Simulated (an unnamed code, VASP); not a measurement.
## Cross-check of PbS (Galena) between VASP and the unnamed code

Aim: how closely do two programs agree when they are given the same cell, functional and k mesh? The cell is taken from a series of runs on this material, whose earlier steps may have relaxed, scaled, displaced or heated it; both programs get it as it stands.

Program: the unnamed code. Level of theory: plane waves, with VASP 6.6.1 beside it; HF with an exact-exchange share of 1. Results are calculated unless marked as measured.

### 1. The starting structure

It takes space group Fm-3m (No. 225, cubic). The conventional cell has a = 5.931 Å, b = 5.931 Å, c = 5.931 Å, α = 90.00°, β = 90.00°, γ = 90.00°. Nearest to Pb lie 6 S at 2.97 Å. S has 6 Pb at 2.97 Å nearest. Farther neighbours and most contacts between anions are not listed.

### 2. The unnamed code: single point, HF with an exact-exchange share of 1

The unnamed code runs on its PAW soft_1 files.

A single point takes one fixed geometry, so differences don't come from the geometry; what else differs is listed under the comparison.

Contents of input.yaml:

```yaml
crystal:
  lattice:
    - [0.0, 2.96575, 2.96575]
    - [2.96575, 0.0, 2.96575]
    - [2.96575, 2.96575, 0.0]
  atoms:
    - { symbol: Pb, position: [0.0, 0.0, 0.0] }
    - { symbol: S, position: [0.5, 0.5, 0.5] }
kpoints:
  mp_grid: { grid: [4, 4, 4] }
  band_path:
    path:
      - [0.0, 0.0, 0.0]
      - [0.5, 0.0, 0.5]
      - [0.625, 0.25, 0.625]
      - [0.375, 0.375, 0.75]
      - [0.5, 0.5, 0.5]
      - [0.5, 0.25, 0.75]
    npoints: 1
hamiltonian:
  xc: hf
  pseudopotentials: { kind: paw, paw: { folder: soft_1 } }
scf:
  occupations: { method: fixed }
  n_extra_bands: 4
output:
  eigenvalues: true
```

On the command line:

```sh
dft run input.yaml --threads 24 --pin off --max-ram 82944MiB --backend cuda --events-out ev --progress --plain --runs-dir out --devices 1 --max-vram 78GiB
```

Numbers of over 12 decimals in the logs are rounded to 6 here.

Output:

```text
scf.n_extra_bands = 4 over 10 filled bands (N_el = 20.0): the run solves 14 bands
GPUs: using 1 of 1 available (devices: 1).
Engine: dft, aarch64-unknown-linux-gnu
Pseudopotentials: kind: paw
Pseudopotential: Pb, paw, valence charge 14, recommended cutoff 420 eV (normal), soft_1/Pb.paw
Pseudopotential: S, paw, valence charge 6, recommended cutoff 420 eV (normal), soft_1/S.paw
Functional definition: HF
  exchange = exact_x
  correlation = 0
davidson cushion auto → on  (no smearing: the cushion is to keep the highest requested band from converging to the state above it; pin scf.eigensolver.cushion to override)
[...]
Crystal: 2 atoms, lattice volume = 52.172 Å³
Basis set: ecut = 420 eV, 965 PW (Γ)
Bands: 14, of which v1, the nominal top of the filled ones, is band 10 counted from 1 (9 counted from 0)
Symmetry: 48 space group operations
Space group: Fm-3m (ITA 225), of the structure as read, at distance tolerance 3.7e-5 Å
k-points: 8 of 64
Non-local potential: Pb, projectors of the file, l = 0: 2, l = 1: 2, l = 2: 2, l = 3: 1
Non-local potential: S, projectors of the file, l = 0: 2, l = 1: 2, l = 2: 1
PAW form: soft (Blöchl's): semilocal exchange-correlation on the pseudo side does not see the compensation charge
PAW frozen core: Pb, regenerated for the run's functional, and the local potential with it (the file was generated under x = pbe(κ = 0.804, μ = 0.219515), c = pbe(β = 0.066725))
PAW frozen core: S, regenerated for the run's functional, and the local potential with it (the file was generated under x = pbe(κ = 0.804, μ = 0.219515), c = pbe(β = 0.066725))
PAW one-centre angular grid: Pb, 590 points (default); XC on 64 Gauss nodes
PAW one-centre angular grid: S, 110 points (default); XC on 64 Gauss nodes
Initial density: superposition of atomic densities (chi_scale 0.1, normalization cell, long waves kept (reshape's long-wave potential 0.00 eV rms))
Initial wavefunctions: pseudopotential atomic-orbital guess
[...]
Functional: x = pbe(κ = 0.804, μ = 0.219515), c = none, warm-up for x = 0 pbe(κ = 0.804, μ = 0.219515) + 1 exact, c = none
SCF iter   1: F=—  HF=-12657.661728 eV  |F-HF|=—  |Δ(HF+E_count)|=         —  Δρ=3.53e-2  dr2=1.45e0  ethr=1.00e-1  ⟨swp⟩=6.6  Hψ=355  notcnv=0
preconditioner: auto → none  [insulator: Δε(μ)=0.965 eV  Ē_g=15.392 eV  n_scr=14 (ndim 8)  ℏωp=23.0 eV  f_vac=0.000]
SCF iter   2: F=—  HF=-12657.388704 eV  |F-HF|=—  |Δ(HF+E_count)|=   2.73e-1  Δρ=1.93e-2  dr2=2.65e-1  ethr=7.27e-3  ⟨swp⟩=3.9  Hψ=328  notcnv=0
[...]
SCF iter   6: F=-12657.326129 eV  HF=-12657.326133 eV  |F-HF|=3.90e-6  |Δ(HF+E_count)|=   4.02e-6  Δρ=2.21e-4  dr2=1.59e-5  ethr=1.96e-7  ⟨swp⟩=3.9  Hψ=337  notcnv=0  defer=1
SCF 1 stopped early in 6 iterations: F = -12657.326129 eV  dr2 = 1.59e-5
  greatest PAW one-centre occupation: 0.982 electrons in one spin orbital (limit 2), on the Pb atom at site 0 (counted from 0), in its partial waves of l = 2
[...]
Exchange kernel: α = 1.0000, full range, Wigner–Seitz truncation, v(0) = 7744.4015 eV·Å³, q-mesh 4×4×4, nearest image of the exchange supercell L = 16.78 Å, pair-density grid 18×18×18, without the augmentation charges, whose exchange is taken in its separable form by FFT convolution over the k-point mesh (sized by the pseudopotential files, 24×24×24 at the most), smooth part of the exact exchange by density-matrix convolution in up to 1.12 GiB of GPU memory as planned if the GPU has room (build and FFT work areas not counted)
Frozen-core exchange: fock
SCF iter   1: F=—  HF=-12662.181178 eV  |F-HF|=—  |Δ(HF+E_count)|=         —  Δρ=1.56e-2  dr2=9.42e-2  ethr=7.93e-7  ⟨swp⟩=7.9  Hψ=732  notcnv=0
preconditioner: auto → none  [insulator: Δε(μ)=4.683 eV  Ē_g=15.694 eV  n_scr=14 (ndim 8)  ℏωp=14.5 eV  f_vac=0.003]
SCF iter   2: F=—  HF=-12662.124898 eV  |F-HF|=—  |Δ(HF+E_count)|=   5.63e-2  Δρ=5.07e-3  dr2=9.85e-2  ethr=7.93e-7  ⟨swp⟩=5.5  Hψ=522  notcnv=0
[...]
SCF iter   6: F=-12662.393843 eV  HF=-12662.393974 eV  |F-HF|=1.31e-4  |Δ(HF+E_count)|=   9.59e-5  Δρ=4.21e-4  dr2=3.46e-4  ethr=7.93e-7  ⟨swp⟩=4.2  Hψ=366  notcnv=0
SCF 2 stopped early in 6 iterations: F = -12662.393843 eV  dr2 = 3.46e-4
  greatest PAW one-centre occupation: 0.984 electrons in one spin orbital (limit 2), on the Pb atom at site 0 (counted from 0), in its partial waves of l = 2
hybrid outer 1: dexx = +4.450e-1 eV, tail = 3.19e-3 eV
[...]
Exchange kernel: α = 1.0000, full range, Wigner–Seitz truncation, v(0) = 7744.4015 eV·Å³, q-mesh 4×4×4, nearest image of the exchange supercell L = 16.78 Å, pair-density grid 18×18×18, without the augmentation charges, whose exchange is taken in its separable form by FFT convolution over the k-point mesh (sized by the pseudopotential files, 24×24×24 at the most), smooth part of the exact exchange by density-matrix convolution in up to 1.12 GiB of GPU memory as planned if the GPU has room (build and FFT work areas not counted)
Frozen-core exchange: fock
SCF iter   1: F=—  HF=-12662.387068 eV  |F-HF|=—  |Δ(HF+E_count)|=         —  Δρ=2.05e-4  dr2=1.26e-4  ethr=7.97e-5  ⟨swp⟩=2.5  Hψ=260  notcnv=0
[...]
SCF iter   4: F=-12662.387422 eV  HF=-12662.387422 eV  |F-HF|=3.10e-7  |Δ(HF+E_count)|=   5.22e-6  Δρ=2.68e-5  dr2=4.92e-7  ethr=1.51e-9  ⟨swp⟩=3.5  Hψ=614  notcnv=0
SCF 3 stopped early in 4 iterations: F = -12662.387422 eV  dr2 = 4.92e-7
hybrid outer 2: dexx = +4.558e-4 eV, tail = 1.42e-5 eV, Δε = 5.52e-2 eV (about 4.38e-3 eV left of the loop's levels)
[...]
Frozen-core exchange: fock
SCF iter   1: F=—  HF=-12662.387400 eV  |F-HF|=—  |Δ(HF+E_count)|=         —  Δρ=4.81e-5  dr2=9.18e-7  ethr=3.54e-7  ⟨swp⟩=2.6  Hψ=262  notcnv=0
[...]
SCF iter   2: F=—  HF=-12662.387401 eV  |F-HF|=—  |Δ(HF+E_count)|=   3.35e-7  Δρ=2.59e-5  dr2=2.45e-7  ethr=4.12e-9  ⟨swp⟩=4.0  Hψ=391  notcnv=0
SCF iter   3: F=-12662.387401 eV  HF=-12662.387401 eV  |F-HF|=5.10e-8  |Δ(HF+E_count)|=   6.64e-8  Δρ=9.15e-6  dr2=5.49e-8  ethr=1.16e-9  ⟨swp⟩=4.0  Hψ=391  notcnv=0
SCF 4 converged in 3 iterations: F = -12662.387401 eV  dr2 = 5.49e-8
hybrid outer 3: dexx = +5.878e-7 eV, tail = 1.61e-7 eV, Δε = 8.66e-4 eV (about 1.79e-4 eV left of the loop's levels)
[...]
NSCF: frozen V_eff on 6 k-points
hybrid SCF converged: 3 outer / 13 inner (+6 warm-up), last move |dexx| = 5.88e-7 eV, tail = 1.61e-7 eV
Stability not checked: this state was not tested for a lower state beside it, because the functional holds exact exchange (a hybrid, or Hartree-Fock), whose exchange loop this test does not read (fock_operator; see scf.lower_state_search)
Free energy (F): -12662.387401 eV
Frozen-core exchange: fock
Harris-Foulkes:  -12662.387401 eV  (|F-HF|=5.10e-8)
Internal energy: -12662.387401 eV  (E = F + TS)
E sigma→0 (E₀):  -12662.387401 eV
Fermi energy:    7.357150 eV
--- Per-component energies (eV) ---
  E_band       = -175.963853
  E_kinetic    = 396.313276
  E_local      = -1184.394995  (includes V_loc(G=0)·N_el)
  E_nonlocal   = 334.928598
  E_hartree    = 450.724081
  E_xc         = 0.000000
  E_vxc        = 0.000000  (∫ρ·V_xc dr)
  E_exx        = -204.671253  (= α·E_x^exact, valence–valence)
  E_paw        = -10943.193600  (= ΣΔE_a)
  E_vpaw       = -214.923871  (= ΣTr[D̂ρ^β])
  E_aug_tail   = -0.000001  (compensation charges beyond the density's cutoff)
  E_ewald      = -1513.356403
  E_core_change = 1.262896  (= ΣΔE_core)
  E_smearing   = -0.000000  (= −TS)
  E_closure    = -0.000000  (closes the sum)
  Σ components = -12662.387401   (vs F -12662.387401, Δ=0.00e0)
--- Band table (eV; the first three rows and the last of 8) ---
  k-point 0: bands = [... 6 lower, -0.1455, 3.4730, 3.4730, 3.4730, 18.9657, 18.9657, 18.9657, 20.0725]
  k-point 1: bands = [... 6 lower, -2.8107, 3.6926, 3.6926, 5.7505, 15.0245, 16.1296, 16.1296, 20.2401]
  k-point 2: bands = [... 6 lower, -4.8795, 3.9428, 3.9428, 7.3571, 12.6898, 14.4954, 14.4954, 22.5044]
  k-point 7: bands = [... 6 lower, -3.2726, 0.4715, 0.4715, 5.4460, 14.9276, 18.0769, 18.0769, 22.1823]
```

It took 3.6 s on 1 × NVIDIA GB200 (shared by up to 2 runs) with 24 threads of Arm Neoverse V2, shared host; peak memory 1.2 GiB.

In the SCF lines HF is the Harris–Foulkes energy and dr2 the Hartree energy of the density residual, in eV; the loop may stop once dr2 is under the threshold and the program's other checks hold. Hψ counts applications of the Hamiltonian.

### 3. VASP: single point, HF with an exact-exchange share of 1

The same cell, functional and mesh now go to VASP, with its own data sets.

Lines of VASP's logs that name or quote its potential files are left out.

The run reads the wave functions of an earlier VASP run, which isn't shown here.

Contents of INCAR:

```
SYSTEM = PbS
PREC = Accurate
ENCUT = 400
EDIFF = 1E-06
NELM = 100
ISMEAR = 0
SIGMA = 0.01
LREAL = .FALSE.
ALGO = Normal
LHFCALC = .TRUE.
AEXX = 1
GGA = PE
ALDAC = 0
AGGAC = 0
LASPH = .TRUE.
NBANDS = 16
PRECFOCK = Fast
LORBIT = 11
LWAVE = .FALSE.
LCHARG = .FALSE.
KPAR = 8
ISIF = 2
```

Contents of POSCAR:

```
PbS
1.0
    0.0000000000      2.9657500000      2.9657500000
    2.9657500000      0.0000000000      2.9657500000
    2.9657500000      2.9657500000      0.0000000000
Pb S
1 1
Direct
    0.0000000000      0.0000000000      0.0000000000
    0.5000000000      0.5000000000      0.5000000000
```

Contents of KPOINTS:

```
Automatic mesh
0
Gamma
4 4 4
0 0 0
```

PAW data sets: Pb_d and S (PBE family, release 64).

On the command line:

```sh
mpirun -np 8 vasp_std
```

Output:

```text
[banner, memory and clock lines left out]
running    8 mpi-ranks, on    1 nodes
 distrk:  each k-point on    1 cores,    8 groups
 distr:  one band on    1 cores,    1 groups

 POSCAR found type information on POSCAR PbS
 POSCAR found :  2 types and       2 ions
|                                                                             |
|           W    W    AA    RRRRR   N    N  II  N    N   GGGG   !!!           |
|           W    W   A  A   R    R  NN   N  II  NN   N  G    G  !!!           |
|           W    W  A    A  R    R  N N  N  II  N N  N  G       !!!           |
|           W WW W  AAAAAA  RRRRR   N  N N  II  N  N N  G  GGG   !            |
|           WW  WW  A    A  R   R   N   NN  II  N   NN  G    G                |
|           W    W  A    A  R    R  N    N  II  N    N   GGGG   !!!           |
|                                                                             |
|     For optimal performance we recommend to set                             |
|       NCORE = 2 up to number-of-cores-per-socket                            |
|     NCORE specifies how many cores store one orbital (NPAR=cpu/NCORE).      |
|     This setting can greatly improve the performance of VASP for DFT.       |
|     The default, NCORE=1 might be grossly inefficient on modern             |
|     multi-core architectures or massively parallel machines. Do your        |
|     Unfortunately you need to use the default for GW and RPA                |
|     calculations (for HF NCORE is supported but not extensively tested      |
|     yet).                                                                   |
|                                                                             |

 LDA part: xc-table for (Slater+PW92), standard interpolation
 found WAVECAR, reading the header
 POSCAR, INCAR and KPOINTS ok, starting setup
 FFT: planning ... GRIDC
 FFT: planning ... GRID_SOFT
 FFT: planning ... GRID
 reading WAVECAR
 the WAVECAR file was read successfully
 initial charge from wavefunction
 entering main loop
       N       E                     dE             d eps       ncg     rms          rms(c)
DAV:   1    -0.174717459869E+02   -0.17472E+02   -0.40345E+00   280   0.240E+01    0.348E+00
DAV:   2    -0.177418541818E+02   -0.27011E+00   -0.80055E-01   288   0.768E+00    0.332E+00
DAV:   3    -0.177476000779E+02   -0.57459E-02   -0.93059E-02   312   0.181E+00    0.249E+00
DAV:   4    -0.177279622679E+02    0.19638E-01   -0.14648E-02   296   0.114E+00    0.160E+00
DAV:   5    -0.177214333882E+02    0.65289E-02   -0.13499E-02   272   0.112E+00    0.987E-01
DAV:   6    -0.177219929012E+02   -0.55951E-03   -0.96563E-03   288   0.808E-01    0.611E-01
DAV:   7    -0.177226133805E+02   -0.62048E-03   -0.30796E-03   296   0.444E-01    0.358E-01
DAV:   8    -0.177223128755E+02    0.30051E-03   -0.44175E-04   304   0.196E-01    0.164E-01
DAV:   9    -0.177220358831E+02    0.27699E-03   -0.30512E-04   304   0.132E-01    0.418E-02
DAV:  10    -0.177220240664E+02    0.11817E-04   -0.37380E-04   272   0.976E-02    0.423E-02
DAV:  11    -0.177220762995E+02   -0.52233E-04   -0.18428E-04   296   0.676E-02    0.688E-02
DAV:  12    -0.177220860104E+02   -0.97110E-05   -0.32463E-05   320   0.360E-02    0.595E-02
DAV:  13    -0.177220761445E+02    0.98659E-05   -0.16041E-06   312   0.199E-02    0.368E-02
DAV:  14    -0.177220723660E+02    0.37785E-05   -0.95150E-06   328   0.183E-02    0.186E-02
DAV:  15    -0.177220739354E+02   -0.15693E-05   -0.87531E-06   336   0.149E-02    0.724E-03
DAV:  16    -0.177220750281E+02   -0.10928E-05   -0.29897E-06   288   0.929E-03    0.258E-03
DAV:  17    -0.177220747449E+02    0.28321E-06   -0.27156E-07   224   0.417E-03
   1 F= -.17722075E+02 E0= -.17722075E+02  d E =-.632142E-21
```

OUTCAR, selected parts (step 3):

```text
ion  position               nearest neighbor table
   1  0.000  0.000  0.000-   2 2.97   2 2.97   2 2.97   2 2.97   2 2.97   2 2.97
   2  0.500  0.500  0.500-   1 2.97   1 2.97   1 2.97   1 2.97   1 2.97   1 2.97

  LATTYP: Found a face centered cubic cell.
 ALAT       =     5.9315000000

 Subroutine GETGRP returns: Found 48 space group operations
 (whereof 48 operations were pure point group operations)

The static configuration has the point symmetry O_h .

 Found      8 irreducible k-points:

   k-points           NKPTS =      8   k-points in BZ     NKDIM =     64   number of bands    NBANDS=     16

   dimension x,y,z NGX =    28 NGY =   28 NGZ =   28
   dimension x,y,z NGXF=    56 NGYF=   56 NGZF=   56

   ENCUT  =  400.0 eV  29.40 Ry    5.42 a.u.   6.84  6.84  6.84*2*pi/ulx,y,z

   NELECT =      20.0000    total number of electrons

 k-points in reciprocal lattice and weights: Automatic mesh
   0.00000000  0.00000000  0.00000000       0.016
   0.25000000  0.00000000  0.00000000       0.125
   0.50000000  0.00000000  0.00000000       0.062
   0.25000000  0.25000000  0.00000000       0.094
   0.50000000  0.25000000  0.00000000       0.375
  -0.25000000  0.25000000  0.00000000       0.188
   0.50000000  0.50000000  0.00000000       0.047
  -0.25000000  0.50000000  0.25000000       0.094

  exchange ACFDT corr.  =         0.00000000  see jH, gK, PRB 81, 115126

 average (electrostatic) potential at core
       1 -65.6557       2 -67.6084

 E-fermi :   4.5526

 k-point     1 :       0.0000    0.0000    0.0000
  band No.  band energies     occupation
    ...
      6     -15.3666      2.00000
      7      -2.9338      2.00000
      8       0.6786      2.00000
      9       0.6786      2.00000
     10       0.6786      2.00000
     11      16.2214      0.00000
     12      16.2214      0.00000
     13      16.2214      0.00000
     14      17.3061      0.00000
     15      17.3061      0.00000
    ...

 k-point     2 :       0.2500    0.0000    0.0000
  band No.  band energies     occupation
    ...
      6     -14.7322      2.00000
      7      -5.5876      2.00000
      8       0.8809      2.00000
      9       0.8809      2.00000
     10       2.8983      2.00000
     11      12.3084      0.00000
     12      13.3985      0.00000
     13      13.3985      0.00000
     14      17.5027      0.00000
     15      18.8778      0.00000
    ...

 k-point     3 :       0.5000    0.0000    0.0000
  band No.  band energies     occupation
    ...
      6     -13.8562      2.00000
      7      -7.6485      2.00000
      8       1.1173      2.00000
      9       1.1173      2.00000
     10       4.4886      2.00000
     11       9.9859      0.00000
     12      11.7814      0.00000
     13      11.7814      0.00000
     14      19.7468      0.00000
     15      21.7282      0.00000
    ...

  Total        2.4535056      2.4535056      2.4535056      0.0000000      0.0000000      0.0000000
  in kB       75.3466638     75.3466638     75.3466638      0.0000000      0.0000000      0.0000000
  external PRESSURE =      75.3466638 kB  Pullay stress =       0.0000000 kB

  energy-cutoff  :      400.00
  volume of cell :       52.17
      direct lattice vectors                 reciprocal lattice vectors
     0.000000000  2.965750000  2.965750000    -0.168591419  0.168591419  0.168591419
     2.965750000  0.000000000  2.965750000     0.168591419 -0.168591419  0.168591419
     2.965750000  2.965750000  0.000000000     0.168591419  0.168591419 -0.168591419

 POSITION                                       TOTAL-FORCE (eV/Angst)
 -----------------------------------------------------------------------------------
      0.00000      0.00000      0.00000        -0.000000      0.000000     -0.000000
      2.96575      2.96575      2.96575         0.000000     -0.000000      0.000000
 -----------------------------------------------------------------------------------
    total drift:                                0.000001     -0.000001      0.000000

  FREE ENERGIE OF THE ION-ELECTRON SYSTEM (eV)
  ---------------------------------------------------
  free  energy   TOTEN  =       -17.7220747449 eV

  energy  without entropy=      -17.7220747449  energy(sigma->0) =      -17.72207474

 total charge
# of ion       s       p       d       tot
------------------------------------------
    1        1.624   0.362   9.860  11.847
    2        1.322   2.459   0.000   3.782
--------------------------------------------------
tot          2.947   2.821   9.860  15.628

[... 3 further parts left out ...]
```

The run ends at a pressure of 7.53 GPa.

### 4. Side by side

Known differences besides the potentials themselves: exact exchange at q = 0 is treated differently, which shows on coarse meshes; VASP keeps PBE cores, the unnamed code makes them for the functional; fixed occupations in the unnamed code, narrow Gaussian smearing in VASP; the cutoff is 420 eV in the unnamed code and 400 eV in VASP; VASP takes a coarser grid for exact exchange (PRECFOCK = Fast). Total energies have different zeros and are not compared.

Compared:

```tsv
quantity	unnamed code	VASP	difference
gap on the k mesh (eV)	5.333	5.497	-0.165
```

A gap on the mesh is an upper bound, since the band edges may lie between its points; neither run holds spin-orbit coupling, which can move the band edges of a compound of Pb.

### 5. What came out

```
difference in gap on the k mesh (single point, HF with an exact-exchange share of 1) : -0.16 eV
```

**Reading.** The difference in gap on the k mesh is -0.16 eV (single point, HF with an exact-exchange share of 1), beyond the 0.08 eV picked in this series as the mark of a large difference. What causes the difference of the single point, HF with an exact-exchange share of 1 pair stays open here. How closely two codes agree says nothing of how well the functional describes the real material.

[Lines on the potential files, build, host, timing and source positions are cut from VASP's logs without a mark.]

[Logs are printed without paths, hosts, clocks, repeated set-up lines and the standing remarks that a program may print on its own settings, such as how far it seeks lower states.]

[Hosts, paths, dates, database ids (printed as entryN), source tags and the programs' standing remarks are cut or masked in the printed files.]

[VASP runs that did not converge can be left out without a line of their own.]
